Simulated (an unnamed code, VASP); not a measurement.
**TaSeS: VASP beside the unnamed code**

One calculation is typed for both programs; each brings its own data sets. How far apart do they land? Of the first pair: The structure shown is the start of the unnamed-code relaxation below; VASP solves that cell, so the two are compared at the walk's first step.

Calculated with the unnamed code; plane waves, with VASP 6.6.1 beside it; PBE.

## 1. Set-up

The cell holds 3 atoms: 1 Ta, 1 Se and 1 S. Its edges and angles: a = 3.327 Å, b = 3.327 Å, c = 30.238 Å, α = 90.0°, β = 90.0°, γ = 59.6°. As first built, before any earlier steps moved the atoms or strained the cell (in the runner's words): the Se of the upper face replaced by S in a single layer of TaSe2. Vacuum lies along c. The height across the vacuum is the one that the program set for its solve, not the one typed.

## 2. The unnamed code: relaxation, PBE

The unnamed code runs on its default PAW (the set named soft_2) files.

The two programs are compared at the cell with which this relaxation starts, whose forces are those of its first step.

input.yaml

```yaml
crystal:
  lattice:
    - [3.3270739909, -5.0e-10, 0.0]
    - [1.68220103, 2.8704740089, 0.0]
    - [0.0, 0.0, 19.32838834]
  atoms:
    - { symbol: Ta, position: [0.334, 0.334, 0.5] }
    - { symbol: Se, position: [0.0, 0.0, 0.416734] }
    - { symbol: S, position: [0.0, 0.0, 0.583266] }
  periodic: [true, true, false]
kpoints:
  mp_grid: { grid: [8, 8, 1] }
scf:
  occupations: { method: fermi_dirac, width: 0.05 }
hamiltonian:
  xc: pbe
output:
  forces: true
  stress: true
  write_density: true
  write_potential: true
  elf: true
  volumetric_format: npy
relax:
  f_tol: 0.02
  max_steps: 50
  cell: {}
```

Launch:

```console
$ dft run input.yaml --threads 1 --pin off --max-ram 4096MiB --backend cpu --events-out ev --progress --plain --runs-dir out
```

Numbers of over 12 decimals in the logs are rounded to 6 here.

Log:

```text
Warning: crystal.periodic: the lattice vector that does not repeat stood 0.000° off the slab's normal, 19.328 Å along it as the deck builds it. The run solves the slab on a vector along the normal, 30.238 Å long, with every atom where it was (on the deck's vector they left 16.11 Å outside them, and the widest stretch free of ions among them is 1.61 Å). A fractional position that the run reports is one of the run's ce [...]
crystal.periodic: the lattice vector that does not repeat stood 0.000° off the slab's normal, 19.328 Å along it as the deck builds it. The run solves the slab on a vector along the normal, 30.238 Å long, with every atom where it was (on the deck's vector they left 16.11 Å outside them, and the widest stretch free of ions among them is 1.61 Å). A fractional position that the run reports is one of the run's cell, which [...]
Engine: dft, aarch64-unknown-linux-gnu
Pseudopotentials: kind: paw
Pseudopotential: Ta, paw, valence charge 13, recommended cutoff 420 eV (normal), Ta.paw
Pseudopotential: Se, paw, valence charge 16, recommended cutoff 420 eV (normal), Se.paw
Pseudopotential: S, paw, valence charge 6, recommended cutoff 420 eV (normal), S.paw
Functional definition: PBE
  parameter kappa = 0.804
  parameter beta = 0.066725
  exchange = pbe_x(kappa = kappa, mu = beta*pi^2/3)
  correlation = pbe_c(beta = beta)
Crystal: 3 atoms, lattice volume = 288.777 Å³
Basis set: ecut = 420 eV, 5737 PW (Γ), exchange–correlation on 48×48×432 points (8 copies of the dense FFT grid, shifted against one another)
Bands: 22, of which v1, the nominal top of the filled ones, is band 18 counted from 1 (17 counted from 0)
Symmetry: 2 space group operations
Space group: Cm (ITA 8), of the structure as read, at distance tolerance 6.6e-5 Å
k-points: 21 of 64 (time reversal used)
Non-local potential: Ta, projectors of the file, l = 0: 3, l = 1: 2, l = 2: 2, l = 3: 1
Non-local potential: Se, projectors of the file, l = 0: 2, l = 1: 2, l = 2: 3, l = 3: 1
Non-local potential: S, projectors of the file, l = 0: 2, l = 1: 2, l = 2: 2
PAW form: soft (Blöchl's): semilocal exchange-correlation on the pseudo side does not see the compensation charge
PAW one-centre angular grid: Ta, 590 points (default); XC on 64 Gauss nodes
PAW one-centre angular grid: Se, 590 points (default); XC on 64 Gauss nodes
PAW one-centre angular grid: S, 110 points (default); XC on 64 Gauss nodes
Initial density: superposition of atomic densities (neutral atoms: chi_scale 0, normalization atom), corrected by the library's trained network
Initial wavefunctions: pseudopotential atomic-orbital guess
Functional: x = pbe(κ = 0.804, μ = 0.219515), c = pbe(β = 0.066725)
SCF iter   1: F=—  HF=-16305.990121 eV  |F-HF|=—  |Δ(HF+E_count)|=         —  Δρ=2.28e-3  dr2=1.17e-1  ethr=1.77e-3  ⟨swp⟩=14.3  Hψ=3675  notcnv=0
[...]
preconditioner: auto → LDOS  [metal: Δε(μ)=0.110 eV  Ē_g=8.432 eV  σ=0.050 eV  W_gap=0.45  n_scr=18 (ndim 8)  ℏωp=8.8 eV  f_vac=0.768  D(μ)=3.56/eV (n_scr^D=14)  β→1.0]
SCF iter   2: F=—  HF=-16306.209819 eV  |F-HF|=—  |Δ(HF+E_count)|=   8.22e-3  Δρ=7.63e-6  dr2=6.82e-7  ethr=1.77e-8  ⟨swp⟩=4.7  Hψ=1174  notcnv=0
SCF iter   3: F=—  HF=-16306.209805 eV  |F-HF|=—  |Δ(HF+E_count)|=   1.46e-5  Δρ=3.62e-6  dr2=4.01e-8  ethr=1.95e-9  ⟨swp⟩=3.0  Hψ=883  notcnv=0
SCF iter   4: F=—  HF=-16306.209809 eV  |F-HF|=—  |Δ(HF+E_count)|=   4.63e-6  Δρ=1.34e-6  dr2=1.35e-8  ethr=1.15e-10  ⟨swp⟩=3.7  Hψ=1059  notcnv=0
SCF iter   5: F=—  HF=-16306.209809 eV  |F-HF|=—  |Δ(HF+E_count)|=   6.20e-8  Δρ=5.52e-7  dr2=1.77e-9  ethr=3.86e-11  ⟨swp⟩=2.5  Hψ=851  notcnv=0
SCF iter   6: F=—  HF=-16306.209809 eV  |F-HF|=—  |Δ(HF+E_count)|=   4.26e-8  Δρ=2.34e-7  dr2=3.71e-10  ethr=5.05e-12  ⟨swp⟩=2.6  Hψ=865  notcnv=0
SCF iter   7: F=—  HF=-16306.209809 eV  |F-HF|=—  |Δ(HF+E_count)|=   9.67e-9  Δρ=5.65e-8  dr2=3.62e-11  ethr=1.06e-12  ⟨swp⟩=3.0  Hψ=939  notcnv=0
SCF iter   8: F=-16306.209809 eV  HF=-16306.209809 eV  |F-HF|=1.46e-11  |Δ(HF+E_count)|=   2.60e-9  Δρ=1.67e-8  dr2=1.48e-12  ethr=1.00e-12  ⟨swp⟩=12.6  Hψ=3252  notcnv=0
SCF 6 converged in 8 iterations: F = -16306.209809 eV  dr2 = 1.48e-12
relax step   6: F+E_penalty+E_count = -16306.20980939 eV  Δ(F+E_penalty+E_count) = -6.116e-4 eV  max|allowed force component| = 1.630e-2 eV/Å  Δτ_max = 0.0000 Å  P = +0.050 N/m  Ω = 303.826 Å³  fix = [c, alpha, beta]  reactions: c +0.000 N/m; alpha -0.000, beta -0.000 N/m/rad  stress off target by 5.13e-2 N/m on what of the cell is left free  SCF on the basis re-selected at this cell (its energy is not comparable with the rows above)  (8 SCF iters)
[...]
relax step   7: F+E_penalty+E_count = -16306.20982021 eV  Δ(F+E_penalty+E_count) = -1.081e-5 eV  max|allowed force component| = 2.289e-4 eV/Å  Δτ_max = 0.0005 Å  P = -0.001 N/m  Ω = 303.975 Å³  energy of the carried Pulay correction = -4.679e-6 eV  fix = [c, alpha, beta]  reactions: c -0.000 N/m; alpha +0.000, beta +0.000 N/m/rad  (6 SCF iters, dr2 threshold 3.77e-9 eV, accepted)
[...]
relax step   8: F+E_penalty+E_count = -16306.20982103 eV  Δ(F+E_penalty+E_count) = -8.181e-7 eV  max|allowed force component| = 2.321e-4 eV/Å  Δτ_max = 0.0000 Å  P = -0.001 N/m  Ω = 303.975 Å³  fix = [c, alpha, beta]  reactions: c -0.000 N/m; alpha +0.000, beta +0.000 N/m/rad  stress off target by 1.21e-3 N/m on what of the cell is left free  SCF on the basis re-selected at this cell (its energy is not comparable with the rows above)  (6 SCF iters)
basis re-selected at this cell: Δ(F+E_penalty+E_count) = -8.181e-7 eV, ΔP = +0.000 N/m vs the last step (what re-selecting the basis moved, of the pressure what is left beyond the Pulay correction that the steps carried, after the strain that the cell walked since its last selection, with what the two solves' SCF thresholds leave and, on support functions, any second-order correction that the steps lacked; it is no m [...]
SCF converged after 6 iterations
Free energy (F): -16306.209821 eV
Harris-Foulkes:  -16306.209821 eV  (|F-HF|=6.18e-10)
Internal energy: -16306.182705 eV  (E = F + TS)
E sigma→0 (E₀):  -16306.196263 eV
Entropy (-TS):   -0.027116 eV (-9.039 meV/atom)
Fermi energy:    -5.596164 eV
--- Per-component energies (eV) ---
  E_band       = -1097.330710
  E_kinetic    = 590.985025
  E_local      = -69959.269291  (includes V_loc(G=0)·N_el)
  E_nonlocal   = -553.299325
  E_hartree    = 34556.471138
  E_xc         = -419.944744
  E_vxc        = -389.843729  (∫ρ·V_xc dr)
  E_paw        = -10908.033961  (= ΣΔE_a)
  E_vpaw       = 101.154637  (= ΣTr[D̂ρ^β])
  E_aug_tail   = -0.000432  (compensation charges beyond the density's cutoff)
  E_ewald      = 30386.908884
  E_smearing   = -0.027116  (= −TS)
  E_closure    = 0.000000  (closes the sum)
  Σ components = -16306.209821   (vs F -16306.209821, Δ=0.00e0)
--- Forces (eV/Å), atoms counted from 1 ---
  atom   1  Ta     0.00003655     0.00002094     0.00001317
  atom   2  Se     0.00003261     0.00001868     0.00021875
  atom   3  S     -0.00006915    -0.00003963    -0.00023221
  max |Σ_I F_I| component: 2.90e-7 eV/Å
--- 2D stress c σ (N/m, compression-positive) ---
       -0.000889      -0.000563      -0.000000
       -0.000563      -0.000229      -0.000000
       -0.000000      -0.000000      -0.000000
  P = ½ c Tr σ = -0.0006 N/m
--- Band table (eV; the first three rows and the last of 21) ---
  k-point 0: bands = [... 14 lower, -7.2445, -6.5203, -6.5201, -4.6793, -2.4243, -2.4242, -2.2978, -2.2976]
  k-point 1: bands = [... 14 lower, -7.6129, -6.7593, -6.6375, -4.9066, -2.7940, -2.4646, -2.4460, -2.0089]
  k-point 2: bands = [... 14 lower, -8.0152, -6.9190, -6.9104, -5.6139, -2.8621, -2.6514, -2.0800, -1.2616]
  k-point 20: bands = [... 14 lower, -8.4560, -7.1585, -6.6281, -5.9160, -2.3111, -2.0260, -1.4821, -0.6067]
  the weakly bound empty levels are not read free of the cell's end (no_gap_told)
--- Relaxed structure (6 steps of the walk, 6 accepted, 2 SCFs on fresh bases) ---
  F+E_penalty+E_count = -16306.20982103 eV   max|allowed force component| = 2.321e-4 eV/Å   (the final SCF, on the basis selected at the relaxed cell)
  cell:  # Å, volume = 303.9754 Å³
    - [3.407065, -0.011023, 0]
    - [1.713135, 2.945061, 0]
    - [0, 0, 30.237590]
  atoms:
    - { symbol: Ta, position: [0.333554, 0.333554, 0.322019] }
    - { symbol: Se, position: [0.000220558, 0.000220558, 0.264937] }
    - { symbol: S, position: [0.000225627, 0.000225627, 0.371870] }
```

It took 94 s on 1 thread of Arm Neoverse V2, shared host; peak memory 0.52 GiB.

## 3. VASP: single point, PBE, start cell, pair 1

The same cell, functional, mesh and smearing now go to VASP, with its own data sets.

Lines of VASP's logs that name or quote its potential files are left out.

INCAR

```
SYSTEM = TaSeS
PREC = Accurate
ENCUT = 400
EDIFF = 1E-06
NELM = 120
ISMEAR = -1
SIGMA = 0.05
LREAL = .FALSE.
ALGO = Normal
GGA = PE
NBANDS = 17
LASPH = .TRUE.
LORBIT = 11
LWAVE = .FALSE.
LCHARG = .FALSE.
ISIF = 2
LDIPOL = .TRUE.
IDIPOL = 3
DIPOL = 0.5 0.5 0.32
LVHAR = .TRUE.
GGA_COMPAT = .FALSE.
NELMDL = -8
```

POSCAR

```
TaSeS
1.0
    3.3270740000      0.0000000000      0.0000000000
    1.6822010000      2.8704740000      0.0000000000
    0.0000000000      0.0000000000     30.2375900000
Ta Se S
1 1 1
Direct
    0.3340001007      0.3339998899      0.3196086064
    0.0000001054      0.9999998946      0.2663835643
    0.0000001054      0.9999998946      0.3728336815
```

KPOINTS

```
Automatic mesh
0
Gamma
8 8 1
0 0 0
```

The projector-augmented-wave data sets are Ta_pv, Se and S (PBE family, release 64).

Launch:

```console
$ mpirun -np 1 vasp_std
```

Log:

```text
[banner, memory and clock lines left out]
running    1 mpi-ranks, on    1 nodes
 distrk:  each k-point on    1 cores,    1 groups
 distr:  one band on    1 cores,    1 groups

 POSCAR found type information on POSCAR TaSeS
 POSCAR found :  3 types and       3 ions
 LDA part: xc-table for (Slater+PW92), standard interpolation
 POSCAR, INCAR and KPOINTS ok, starting setup
 FFT: planning ... GRIDC
 FFT: planning ... GRID_SOFT
 FFT: planning ... GRID
 WAVECAR not read
 entering main loop
       N       E                     dE             d eps       ncg     rms          rms(c)
DAV:   1     0.122021606227E+03    0.12202E+03   -0.88862E+03   890   0.778E+02
DAV:   2    -0.100126687867E+02   -0.13203E+03   -0.12951E+03   978   0.180E+02
DAV:   3    -0.230883043068E+02   -0.13076E+02   -0.12999E+02  1031   0.580E+01
DAV:   4    -0.232727938463E+02   -0.18449E+00   -0.18400E+00  1025   0.819E+00
DAV:   5    -0.232770474497E+02   -0.42536E-02   -0.42489E-02  1002   0.117E+00
DAV:   6    -0.232772200582E+02   -0.17261E-03   -0.17259E-03  1016   0.231E-01
DAV:   7    -0.232772279947E+02   -0.79365E-05   -0.79371E-05  1073   0.472E-02
DAV:   8    -0.232772283602E+02   -0.36545E-06   -0.36513E-06   942   0.941E-03    0.185E+01
DAV:   9    -0.221509631963E+02    0.11263E+01   -0.51711E+00   853   0.141E+01    0.918E+00
DAV:  10    -0.220475854829E+02    0.10338E+00   -0.13619E+00   880   0.621E+00    0.267E+00
DAV:  11    -0.220115002721E+02    0.36085E-01   -0.26138E-01   912   0.316E+00    0.863E-01
DAV:  12    -0.220094857255E+02    0.20145E-02   -0.19800E-02   932   0.911E-01    0.526E-01
DAV:  13    -0.220078068937E+02    0.16788E-02   -0.74197E-03   909   0.531E-01    0.139E-01
DAV:  14    -0.220075669179E+02    0.23998E-03   -0.56403E-04   974   0.148E-01    0.514E-02
[...]
DAV:  20    -0.220078887372E+02   -0.69386E-04   -0.26853E-06   794   0.676E-03    0.290E-03
DAV:  21    -0.220079019423E+02   -0.13205E-04   -0.21065E-07   819   0.229E-03    0.145E-03
DAV:  22    -0.220079334639E+02   -0.31522E-04   -0.14670E-06   738   0.386E-03    0.944E-04
DAV:  23    -0.220079361526E+02   -0.26887E-05   -0.66174E-08   769   0.140E-03    0.386E-04
DAV:  24    -0.220079451226E+02   -0.89700E-05   -0.38216E-07   662   0.149E-03    0.193E-04
DAV:  25    -0.220079464917E+02   -0.13691E-05   -0.17851E-08   671   0.409E-04    0.214E-04
DAV:  26    -0.220079487340E+02   -0.22423E-05   -0.49617E-08   713   0.557E-04    0.150E-04
DAV:  27    -0.220079490501E+02   -0.31607E-06   -0.42135E-09   535   0.196E-04
   1 F= -.22007949E+02 E0= -.21996339E+02  d E =-.232207E-01
```

(Part 1 of 2 ends here.)

[Lines on the potential files, build, host, timing and source positions are cut from VASP's logs without a mark.]

[Logs are printed without paths, hosts, clocks, repeated set-up lines and the standing remarks that a program may print on its own settings, such as how far it seeks lower states.]

[Hosts, paths, dates, database ids (printed as entryN), source tags and the programs' standing remarks are cut or masked in the printed files.]

[VASP runs that did not converge can be left out without a line of their own.]
